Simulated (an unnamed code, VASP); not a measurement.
# SnSe2: VASP beside the unnamed code

One calculation is typed for both programs; each brings its own data sets. How far apart do they land? Of the first pair: The structure shown is the start of the unnamed-code relaxation below; VASP solves that cell, so the two are compared at the walk's first step.

Method: plane waves, with VASP 6.6.1 beside it; PBE with D3(BJ), in the unnamed code.

## (1) The structure

It takes space group P-3m1 (No. 164, trigonal). The conventional cell has a = 3.878 Å, b = 3.878 Å, c = 6.008 Å, α = 90.00°, β = 90.00°, γ = 120.00°. Se has 3 Sn at 2.75 Å nearest. Nearest to Sn lie 6 Se at 2.75 Å. Farther neighbours and most contacts between anions are not listed.

## (2) the unnamed code: relaxation, PBE with D3(BJ)

The unnamed code runs on its PAW soft_1 files.

The two programs are compared at the cell with which this relaxation starts, whose forces are those of its first step.

input.yaml reads:

```yaml
crystal:
  lattice:
    - [3.8779923398, 0.0, 0.0]
    - [-1.9389961699, 3.3584398819, 0.0]
    - [0.0, 0.0, 6.0077902423]
  atoms:
    - { symbol: Se, position: [0.3333333333, 0.6666666667, 0.2652777446] }
    - { symbol: Se, position: [0.6666666667, 0.3333333333, 0.7347222554] }
    - { symbol: Sn, position: [0.0, 0.0, 0.0] }
kpoints:
  mp_grid: { grid: [21, 21, 10] }
hamiltonian:
  xc: pbe
  dispersion: d3bj
  pseudopotentials: { kind: paw, paw: { folder: soft_1 } }
scf:
  occupations: { method: gaussian, width: 0.02 }
output:
  forces: true
  stress: true
  eigenvalues: true
relax:
  adjacent_minimum: "off"
  f_tol: 0.001
  max_steps: 60
  cell: { stress_tol: 0.01, fix: [a, b, gamma] }
```

Launch:

```sh
$ dft run input.yaml --threads 4 --pin off --max-ram 10240MiB --backend cpu --events-out ev --progress --plain --runs-dir out
```

Numbers of over 12 decimals in the logs are rounded to 6 here.

The log of the run:

```text
Engine: dft, x86_64-unknown-linux-gnu
Pseudopotentials: kind: paw
Pseudopotential: Se, paw, valence charge 16, recommended cutoff 420 eV (normal), soft_1/Se.paw
Pseudopotential: Sn, paw, valence charge 14, recommended cutoff 420 eV (normal), soft_1/Sn.paw
Functional definition: PBE
  parameter kappa = 0.804
  parameter beta = 0.066725
  exchange = pbe_x(kappa = kappa, mu = beta*pi^2/3)
  correlation = pbe_c(beta = beta)
Crystal: 3 atoms, lattice volume = 78.245 Å³
Basis set: ecut = 420 eV, 1533 PW (Γ), exchange–correlation on 54×54×90 points (8 copies of the dense FFT grid, shifted against one another)
Bands: 28, of which v1, the nominal top of the filled ones, is band 23 counted from 1 (22 counted from 0)
Symmetry: 12 space group operations
Space group: P-3m1 (ITA 164), of the structure as read, at distance tolerance 4.3e-5 Å
k-points: 436 of 4410
Non-local potential: Se, projectors of the file, l = 0: 2, l = 1: 2, l = 2: 3, l = 3: 1
Non-local potential: Sn, projectors of the file, l = 0: 2, l = 1: 2, l = 2: 2, l = 3: 1
PAW form: soft (Blöchl's): semilocal exchange-correlation on the pseudo side does not see the compensation charge
PAW one-centre angular grid: Se, 590 points (default); XC on 64 Gauss nodes
PAW one-centre angular grid: Sn, 590 points (default); XC on 64 Gauss nodes
Initial density: superposition of atomic densities (chi_scale 0.1, normalization cell, long waves kept (reshape's long-wave potential 0.08 eV rms))
Initial wavefunctions: pseudopotential atomic-orbital guess
Functional: x = pbe(κ = 0.804, μ = 0.219515), c = pbe(β = 0.066725)
SCF iter   1: F=—  HF=-16964.881688 eV  |F-HF|=—  |Δ(HF+E_count)|=         —  Δρ=3.16e-2  dr2=1.51e0  ethr=3.10e-3  ⟨swp⟩=7.1  Hψ=55607  notcnv=0
preconditioner: auto → Resta (q_TF=auto, 2.497 Å⁻¹)  ε∞=4.0  [insulator: Δε(μ)=0.169 eV  Ē_g=9.653 eV  σ=0.020 eV  W_gap=1.00  n_scr=22 (ndim 8)  ℏωp=16.8 eV  f_vac=0.024  D(μ)=0.00/eV (n_scr^D=0)  ε∞_Penn≈4.0]
SCF iter   2: F=—  HF=-16964.559312 eV  |F-HF|=—  |Δ(HF+E_count)|=   3.22e-1  Δρ=1.59e-2  dr2=2.23e-1  ethr=3.10e-3  ⟨swp⟩=2.1  Hψ=17512  notcnv=0  defer=435
SCF iter   3: F=—  HF=-16964.512707 eV  |F-HF|=—  |Δ(HF+E_count)|=   4.66e-2  Δρ=5.12e-3  dr2=1.66e-2  ethr=4.85e-4  ⟨swp⟩=2.1  Hψ=15467  notcnv=0  defer=435
SCF iter   4: F=—  HF=-16964.513057 eV  |F-HF|=—  |Δ(HF+E_count)|=   3.50e-4  Δρ=1.07e-3  dr2=1.35e-3  ethr=3.62e-5  ⟨swp⟩=2.1  Hψ=23548  notcnv=0  defer=435
SCF iter   5: F=—  HF=-16964.513275 eV  |F-HF|=—  |Δ(HF+E_count)|=   2.18e-4  Δρ=5.02e-4  dr2=2.04e-4  ethr=2.94e-6  ⟨swp⟩=2.0  Hψ=23538  notcnv=0  defer=435
SCF iter   6: F=—  HF=-16964.513572 eV  |F-HF|=—  |Δ(HF+E_count)|=   2.97e-4  Δρ=1.33e-4  dr2=1.77e-5  ethr=4.42e-7  ⟨swp⟩=3.0  Hψ=22396  notcnv=0  defer=435
SCF iter   7: F=—  HF=-16964.513601 eV  |F-HF|=—  |Δ(HF+E_count)|=   2.89e-5  Δρ=4.09e-5  dr2=1.22e-6  ethr=3.86e-8  ⟨swp⟩=2.2  Hψ=18894  notcnv=0  defer=435
SCF iter   8: F=-16964.513605 eV  HF=-16964.513605 eV  |F-HF|=1.50e-7  |Δ(HF+E_count)|=   3.87e-6  Δρ=7.27e-6  dr2=8.43e-8  ethr=2.17e-10  ⟨swp⟩=9.8  Hψ=63725  notcnv=0
SCF 1 converged in 8 iterations: F = -16964.513605 eV  dr2 = 8.43e-8
  greatest PAW one-centre occupation: 1.000 electrons in one spin orbital (limit 2), on the Se atom at site 1 (counted from 0), in its partial waves of l = 2
relax step   1: F+E_penalty+E_count = -16964.51360501 eV  Δ(F+E_penalty+E_count) = +0.000e0 eV  max|allowed force component| = 9.441e-2 eV/Å  Δτ_max = 0.0000 Å  P = -1.264 GPa  Ω = 78.245 Å³  fix = [a, b, gamma]  reactions: a -1.448, b -1.448 GPa  (8 SCF iters, dr2 threshold 1.00e-7 eV, accepted)
[...]
relax step   4: F+E_penalty+E_count = -16964.51571260 eV  Δ(F+E_penalty+E_count) = -5.544e-4 eV  max|allowed force component| = 4.862e-3 eV/Å  Δτ_max = 0.0088 Å  P = -0.704 GPa  Ω = 77.378 Å³  energy of the carried Pulay correction = +5.670e-5 eV  fix = [a, b, gamma]  reactions: a -1.051, b -1.051 GPa  (5 SCF iters, dr2 threshold 2.20e-7 eV, accepted)
[...]
relax step   5: F+E_penalty+E_count = -16964.51573317 eV  Δ(F+E_penalty+E_count) = -2.057e-5 eV  max|allowed force component| = 4.916e-4 eV/Å  Δτ_max = 0.0023 Å  P = -0.690 GPa  Ω = 77.278 Å³  energy of the carried Pulay correction = +6.329e-5 eV  fix = [a, b, gamma]  reactions: a -1.037, b -1.037 GPa  (6 SCF iters, dr2 threshold 1.48e-9 eV, accepted)
[...]
relax step   6: F+E_penalty+E_count = -16964.51566735 eV  Δ(F+E_penalty+E_count) = +6.581e-5 eV  max|allowed force component| = 5.065e-4 eV/Å  Δτ_max = 0.0000 Å  P = -0.690 GPa  Ω = 77.278 Å³  fix = [a, b, gamma]  reactions: a -1.037, b -1.037 GPa  stress off target by 4.29e-3 GPa on what of the cell is left free  SCF on the basis re-selected at this cell (its energy is not comparable with the rows above)  (6 SCF iters)
basis re-selected at this cell: Δ(F+E_penalty+E_count) = +6.581e-5 eV, ΔP = +0.000 GPa vs the last step (what re-selecting the basis moved, of the pressure what is left beyond the Pulay correction that the steps carried, after the strain that the cell walked since its last selection, with what the two solves' SCF thresholds leave and, on support functions, any second-order correction that the steps lacked; it is no measure of the basis error at this ecutwfc). The dense FFT grid was sized anew with the basis: this SCF ran on 27×27×40 points, the steps before it on 27×27×45, so part of this shift can come from that change (see relax.cell in the input reference). [rest of the remark cut]
SCF converged after 6 iterations
Free energy (F): -16964.515667 eV
Harris-Foulkes:  -16964.515667 eV  (|F-HF|=0.00e0)
Internal energy: -16964.515667 eV  (E = F + TS)
E sigma→0 (E₀):  -16964.515667 eV
Fermi energy:    8.298330 eV
--- Per-component energies (eV) ---
  E_band       = -866.820413
  E_kinetic    = 389.255283
  E_local      = -6469.176193  (includes V_loc(G=0)·N_el)
  E_nonlocal   = -563.548991
  E_hartree    = 3369.886121
  E_xc         = -295.302110
  E_vxc        = -260.149509  (∫ρ·V_xc dr)
  E_paw        = -8631.644400  (= ΣΔE_a)
  E_vpaw       = -702.972751  (= ΣTr[D̂ρ^β])
  E_aug_tail   = -0.000476  (compensation charges beyond the density's cutoff)
  E_ewald      = -4762.900422
  E_disp       = -1.084479  (pairwise vdW)
  E_smearing   = -0.000000  (= −TS)
  E_closure    = -0.000000  (closes the sum)
  Σ components = -16964.515667   (vs F -16964.515667, Δ=0.00e0)
--- Forces (eV/Å), atoms counted from 1 ---
  atom   1  Se    -0.00000000     0.00000000     0.00050646
  atom   2  Se     0.00000000    -0.00000000    -0.00050646
  atom   3  Sn     0.00000000    -0.00000000     0.00000000
  max |Σ_I F_I| component: 1.08e-19 eV/Å
--- Stress (GPa, compression-positive) ---
       -1.037076       0.000000      -0.000000
        0.000000      -1.037076      -0.000000
       -0.000000       0.000000       0.004289
  P = ⅓ Tr σ = -0.6900 GPa (-6.900 kbar)
--- Band table (eV; the first three rows and the last of 436) ---
  k-point 0: bands = [... 19 lower, 7.2750, 7.4164, 7.4164, 8.0539, 8.6289, 10.8766, 12.4695, 12.4695, ... 1 higher]
  k-point 1: bands = [... 19 lower, 7.2370, 7.4642, 7.4642, 7.6313, 8.9967, 10.8758, 12.4257, 12.4257, ... 1 higher]
  k-point 2: bands = [... 19 lower, 7.1789, 7.1789, 7.5483, 7.5483, 9.4804, 10.8674, 12.3147, 12.3147, ... 1 higher]
  k-point 435: bands = [... 19 lower, 3.7629, 4.2456, 7.7429, 7.7429, 10.2876, 12.3073, 12.3073, 13.7096, ... 1 higher]
--- Relaxed structure (5 steps of the walk, 4 accepted, 1 SCFs on fresh bases) ---
  F+E_penalty+E_count = -16964.51566735 eV   max|allowed force component| = 5.065e-4 eV/Å   (the final SCF, on the basis selected at the relaxed cell)
  cell:  # Å, volume = 77.2779 Å³
    - [3.877992, 0, 0]
    - [-1.938996, 3.358440, -1.5369104195742116e-18]
    - [0, -2.7493228244767935e-18, 5.933499]
  atoms:
    - { symbol: Se, position: [0.333333, 0.666667, 0.266439] }
    - { symbol: Se, position: [0.666667, 0.333333, 0.733561] }
    - { symbol: Sn, position: [0, 0, 0] }
```

Elapsed: 74 s, on 4 threads of Intel Xeon Platinum 8375C at 2.90GHz (Ice Lake), shared host; peak memory 0.99 GiB.

## (3) VASP: single point, PBE with D3(BJ), start cell, pair 1

The same cell, functional, mesh and smearing now go to VASP, with its own data sets.

Lines of VASP's logs that name or quote its potential files are left out.

INCAR reads:

```
SYSTEM = SnSe2
PREC = Accurate
ENCUT = 400
EDIFF = 1E-06
NELM = 120
ISMEAR = 0
SIGMA = 0.02
LREAL = .FALSE.
ALGO = Normal
GGA = PE
IVDW = 12
NBANDS = 19
LORBIT = 11
LWAVE = .FALSE.
LCHARG = .FALSE.
ISIF = 2
LASPH = .TRUE.
GGA_COMPAT = .FALSE.
EFERMI = MIDGAP
KPAR = 2
```

POSCAR reads:

```
SnSe2
1.0
    3.8779920000      0.0000000000      0.0000000000
   -1.9389960000      3.3584400000      0.0000000000
    0.0000000000      0.0000000000      6.0077900000
Se Sn
2 1
Direct
    0.3333333333      0.6666666667      0.2652777477
    0.6666666667      0.3333333333      0.7347222523
    0.0000000000      0.0000000000      0.0000000000
```

KPOINTS reads:

```
Automatic mesh
0
Gamma
21 21 10
0 0 0
```

PAW data sets: Se and Sn_d (PBE family, release 64).

Launch:

```sh
$ mpirun -np 2 vasp_std
```

The log of the run:

```text
[banner, memory and clock lines left out]
running    2 mpi-ranks, on    1 nodes
 distrk:  each k-point on    1 cores,    2 groups
 distr:  one band on    1 cores,    1 groups

 POSCAR found type information on POSCAR SeSn
 POSCAR found :  2 types and       3 ions
 LDA part: xc-table for (Slater+PW92), standard interpolation
 POSCAR, INCAR and KPOINTS ok, starting setup
 FFT: planning ... GRIDC
 FFT: planning ... GRID_SOFT
 FFT: planning ... GRID
 WAVECAR not read
 entering main loop
       N       E                     dE             d eps       ncg     rms          rms(c)
DAV:   1     0.181381057064E+03    0.18138E+03   -0.10646E+04 16812   0.130E+03
DAV:   2     0.748122115295E+01   -0.17390E+03   -0.16850E+03 18010   0.336E+02
DAV:   3    -0.114659337338E+02   -0.18947E+02   -0.18502E+02 20205   0.106E+02
DAV:   4    -0.120578432150E+02   -0.59191E+00   -0.59091E+00 19545   0.201E+01
DAV:   5    -0.120721677327E+02   -0.14325E-01   -0.14323E-01 22555   0.320E+00    0.477E+00
DAV:   6    -0.118338045025E+02    0.23836E+00   -0.55117E-01 24460   0.754E+00    0.308E+00
DAV:   7    -0.118214495708E+02    0.12355E-01   -0.14179E-01 18523   0.232E+00    0.105E+00
DAV:   8    -0.118218049701E+02   -0.35540E-03   -0.10893E-02 19330   0.965E-01    0.266E-01
DAV:   9    -0.118223162575E+02   -0.51129E-03   -0.15085E-03 18306   0.292E-01    0.812E-02
DAV:  10    -0.118223303943E+02   -0.14137E-04   -0.13274E-04 20945   0.761E-02    0.311E-02
DAV:  11    -0.118223595692E+02   -0.29175E-04   -0.46549E-05 17237   0.398E-02    0.104E-02
DAV:  12    -0.118223593470E+02    0.22214E-06   -0.25225E-06 18321   0.118E-02
   1 F= -.12892352E+02 E0= -.12892352E+02  d E =-.427049E-32
```

Parts of OUTCAR (step 3):

```text
ion  position               nearest neighbor table
   1  0.333  0.667  0.265-   3 2.75   3 2.75   3 2.75
   2  0.667  0.333  0.735-   3 2.75   3 2.75   3 2.75
   3  0.000  0.000  0.000-   1 2.75   2 2.75   2 2.75   1 2.75   2 2.75   1 2.75

  LATTYP: Found a hexagonal cell.
 ALAT       =     3.8779920000
 C/A-ratio  =     1.5492012361

 Subroutine GETGRP returns: Found 12 space group operations
 (whereof 12 operations were pure point group operations)

The static configuration has the point symmetry D_3d.

 Found    436 irreducible k-points:

   k-points           NKPTS =    436   k-points in BZ     NKDIM =    436   number of bands    NBANDS=     19

   dimension x,y,z NGX =    28 NGY =   28 NGZ =   40
   dimension x,y,z NGXF=    56 NGYF=   56 NGZF=   80

   ENCUT  =  400.0 eV  29.40 Ry    5.42 a.u.   6.32  6.32  9.80*2*pi/ulx,y,z

   NELECT =      26.0000    total number of electrons

 k-points in reciprocal lattice and weights: Automatic mesh
   0.00000000  0.00000000  0.00000000       0.000
   0.04761905  0.00000000  0.00000000       0.001
   0.09523810  0.00000000  0.00000000       0.001
   0.14285714  0.00000000  0.00000000       0.001
   0.19047619  0.00000000  0.00000000       0.001
   0.23809524  0.00000000  0.00000000       0.001
   0.28571429  0.00000000  0.00000000       0.001
   0.33333333  0.00000000  0.00000000       0.001
   0.38095238  0.00000000  0.00000000       0.001
[...]
0.33333333  0.28571429  0.50000000       0.003
   0.33333333  0.33333333  0.50000000       0.000

 average (electrostatic) potential at core
       1 -53.4903       2 -53.4903       3-102.7774

 E-fermi :   4.4251

 k-point     1 :       0.0000    0.0000    0.0000
  band No.  band energies     occupation
    ...
      9       3.4751      2.00000
     10       3.4751      2.00000
     11       3.6310      2.00000
     12       3.6310      2.00000
     13       4.1467      2.00000
     14       4.7911      0.00000
     15       7.0678      0.00000
     16       8.6261      0.00000
     17       8.6261      0.00000
     18      12.3411      0.00000
    ...

 k-point     2 :       0.0476    0.0000    0.0000
  band No.  band energies     occupation
    ...
      9       3.0851      2.00000
     10       3.3075      2.00000
     11       3.5297      2.00000
     12       3.7550      2.00000
     13       4.1979      2.00000
     14       5.0743      0.00000
     15       7.2029      0.00000
     16       8.5259      0.00000
     17       8.6611      0.00000
     18      12.3921      0.00000
    ...

 k-point     3 :       0.0952    0.0000    0.0000
  band No.  band energies     occupation
    ...
      9       2.4496      2.00000
     10       3.0546      2.00000
     11       3.1804      2.00000
     12       3.8828      2.00000
     13       4.2377      2.00000
     14       5.5790      0.00000
     15       7.5187      0.00000
     16       8.3304      0.00000
     17       8.7568      0.00000
     18      12.0121      0.00000
    ...

 Edisp (eV)   -1.06999

  Total      -0.69370    -0.69370    -0.41697     0.00000     0.00000     0.00000
  in kB     -14.20436   -14.20437    -8.53806     0.00000     0.00000     0.00000
  external pressure =      -12.32 kB  Pullay stress =        0.00 kB

  energy-cutoff  :      400.00
  volume of cell :       78.25
      direct lattice vectors                 reciprocal lattice vectors
     3.877992000  0.000000000  0.000000000     0.257865411  0.148878646  0.000000000
    -1.938996000  3.358440000  0.000000000     0.000000000  0.297757292  0.000000000
     0.000000000  0.000000000  6.007790000     0.000000000  0.000000000  0.166450558

 POSITION                                       TOTAL-FORCE (eV/Angst)
 -----------------------------------------------------------------------------------
     -0.00000      2.23896      1.59373        -0.000000      0.000000     -0.081517
      1.93900      1.11948      4.41406         0.000000     -0.000000      0.081517
      0.00000      0.00000      0.00000        -0.000000      0.000000      0.000000
 -----------------------------------------------------------------------------------
    total drift:                               -0.000000      0.000000      0.000000

  FREE ENERGIE OF THE ION-ELECTRON SYSTEM (eV)
  ---------------------------------------------------
  free  energy   TOTEN  =       -12.8923520823 eV

  energy  without entropy=      -12.8923520823  energy(sigma->0) =      -12.89235208

 total charge
# of ion       s       p       d       tot
------------------------------------------
    1        1.488   2.289   0.026   3.802
    2        1.488   2.289   0.026   3.802
    3        1.071   0.984  10.081  12.136
--------------------------------------------------
tot          4.046   5.561  10.134  19.741

[... 3 further parts left out ...]
```

The run ends at a pressure of -1.23 GPa, with forces up to 0.082 eV/Å.

## (4) Side by side

Known differences besides the potentials themselves: the data sets hold 46 valence electrons in the unnamed code (on its PAW soft_1 files) and 26 in VASP; the cutoff is 420 eV in the unnamed code and 400 eV in VASP. Total energies have different zeros and are not compared.

Forces (eV/Å; atoms numbered as in POSCAR):

| atom | unnamed code x, y, z | VASP x, y, z |
| --- | --- | --- |
| Se1 | 0.000, 0.000, -0.094 | 0.000, 0.000, -0.082 |
| Se2 | 0.000, 0.000, 0.094 | 0.000, 0.000, 0.082 |
| Sn3 | 0.000, 0.000, 0.000 | 0.000, 0.000, 0.000 |

The forces differ by 6.1 meV/Å r.m.s., which is 15.8 % of the r.m.s. force of 0.038 eV/Å (both taken over all components).

## (5) the unnamed code: relaxation, PBE with D3(BJ)

This run makes the geometry at which the two programs are then compared. The cell compared in this pair holds 77.28 Å³, against 78.25 Å³ for the pair before.

The structure compared here is the end of the unnamed-code relaxation.

This is the run of step 2 again, met here at its other cell.

## (6) VASP: single point, PBE with D3(BJ), cell relaxed in part, pair 2

The same cell, functional, mesh and smearing now go to VASP, with its own data sets.

Changes to INCAR since step 3:

```diff
@@ -2,3 +2,3 @@
 PREC = Accurate
-ENCUT = 400
+ENCUT = 500
 EDIFF = 1E-06
```

POSCAR reads:

```
SnSe2
1.0
    3.8779923398      0.0000000000      0.0000000000
   -1.9389961699      3.3584398819      0.0000000000
    0.0000000000      0.0000000000      5.9334991468
Se Sn
2 1
Direct
    0.3333333333      0.6666666667      0.2664388300
    0.6666666667      0.3333333333      0.7335611700
    0.0000000000      0.0000000000      0.0000000000
```

KPOINTS is that of step 3.

Launch:

```sh
$ mpirun -np 2 vasp_std
```

The log of the run:

```text
[... set-up lines as in an earlier step ...]
 entering main loop
       N       E                     dE             d eps       ncg     rms          rms(c)
DAV:   1     0.199122200200E+03    0.19912E+03   -0.12028E+04 16834   0.151E+03
DAV:   2     0.104133488303E+02   -0.18871E+03   -0.18287E+03 17910   0.380E+02
DAV:   3    -0.112820031995E+02   -0.21695E+02   -0.21129E+02 20157   0.115E+02
DAV:   4    -0.120428307935E+02   -0.76083E+00   -0.75908E+00 19526   0.223E+01
[...]
DAV:  10    -0.118098855698E+02   -0.12794E-04   -0.12925E-04 21068   0.778E-02    0.314E-02
DAV:  11    -0.118099154200E+02   -0.29850E-04   -0.46473E-05 17312   0.403E-02    0.973E-03
DAV:  12    -0.118099153029E+02    0.11713E-06   -0.25839E-06 18231   0.120E-02
   1 F= -.12894118E+02 E0= -.12894118E+02  d E =-.193933E-24
```

From OUTCAR (step 6):

```text
 Edisp (eV)   -1.08420

  Total      -0.46754    -0.46754     0.04069     0.00000     0.00000     0.00000
  in kB      -9.69330    -9.69330     0.84364     0.00000     0.00000     0.00000
  external pressure =       -6.18 kB  Pullay stress =        0.00 kB

 POSITION                                       TOTAL-FORCE (eV/Angst)
 -----------------------------------------------------------------------------------
     -0.00000      2.23896      1.58091         0.000000      0.000000      0.013897
      1.93900      1.11948      4.35258        -0.000000     -0.000000     -0.013897
      0.00000      0.00000      0.00000         0.000000      0.000000      0.000000
 -----------------------------------------------------------------------------------
    total drift:                               -0.000000      0.000000     -0.000000

  FREE ENERGIE OF THE ION-ELECTRON SYSTEM (eV)
  ---------------------------------------------------
  free  energy   TOTEN  =       -12.8941177629 eV

  energy  without entropy=      -12.8941177629  energy(sigma->0) =      -12.89411776

[... 1 part as in an earlier step ...]

[... 2 further parts left out ...]
[key lines of the parts left out:]
E-fermi :   4.5951
```

The run ends at a pressure of -0.62 GPa, with forces up to 0.014 eV/Å.

## (7) Comparison

What differs besides the data sets and the points named for the pairs above, as far as they apply: the data sets hold 46 valence electrons in the unnamed code (on its PAW soft_1 files) and 26 in VASP; the cutoff is 420 eV in the unnamed code and 500 eV in VASP; the unnamed code's pressure holds a Pulay correction, VASP's none. Total energies have different zeros and are not compared.

Compared:

| quantity | unnamed code | VASP | difference |
| --- | --- | --- | --- |
| pressure (GPa) | -0.69 | -0.62 | -0.07 |
| gap on the k mesh (eV) | 0.279 | 0.274 | +0.005 |

The largest component of a force difference here is 13 meV/Å. A gap on the mesh is an upper bound, since the band edges may lie between its points.

[end of part 1 of 2]

[Lines on the potential files, build, host, timing and source positions are cut from VASP's logs without a mark.]

[Logs are printed without paths, hosts, clocks, repeated set-up lines and the standing remarks that a program may print on its own settings, such as how far it seeks lower states.]

[Hosts, paths, dates, database ids (printed as entryN), source tags and the programs' standing remarks are cut or masked in the printed files.]

[VASP runs that did not converge can be left out without a line of their own.]
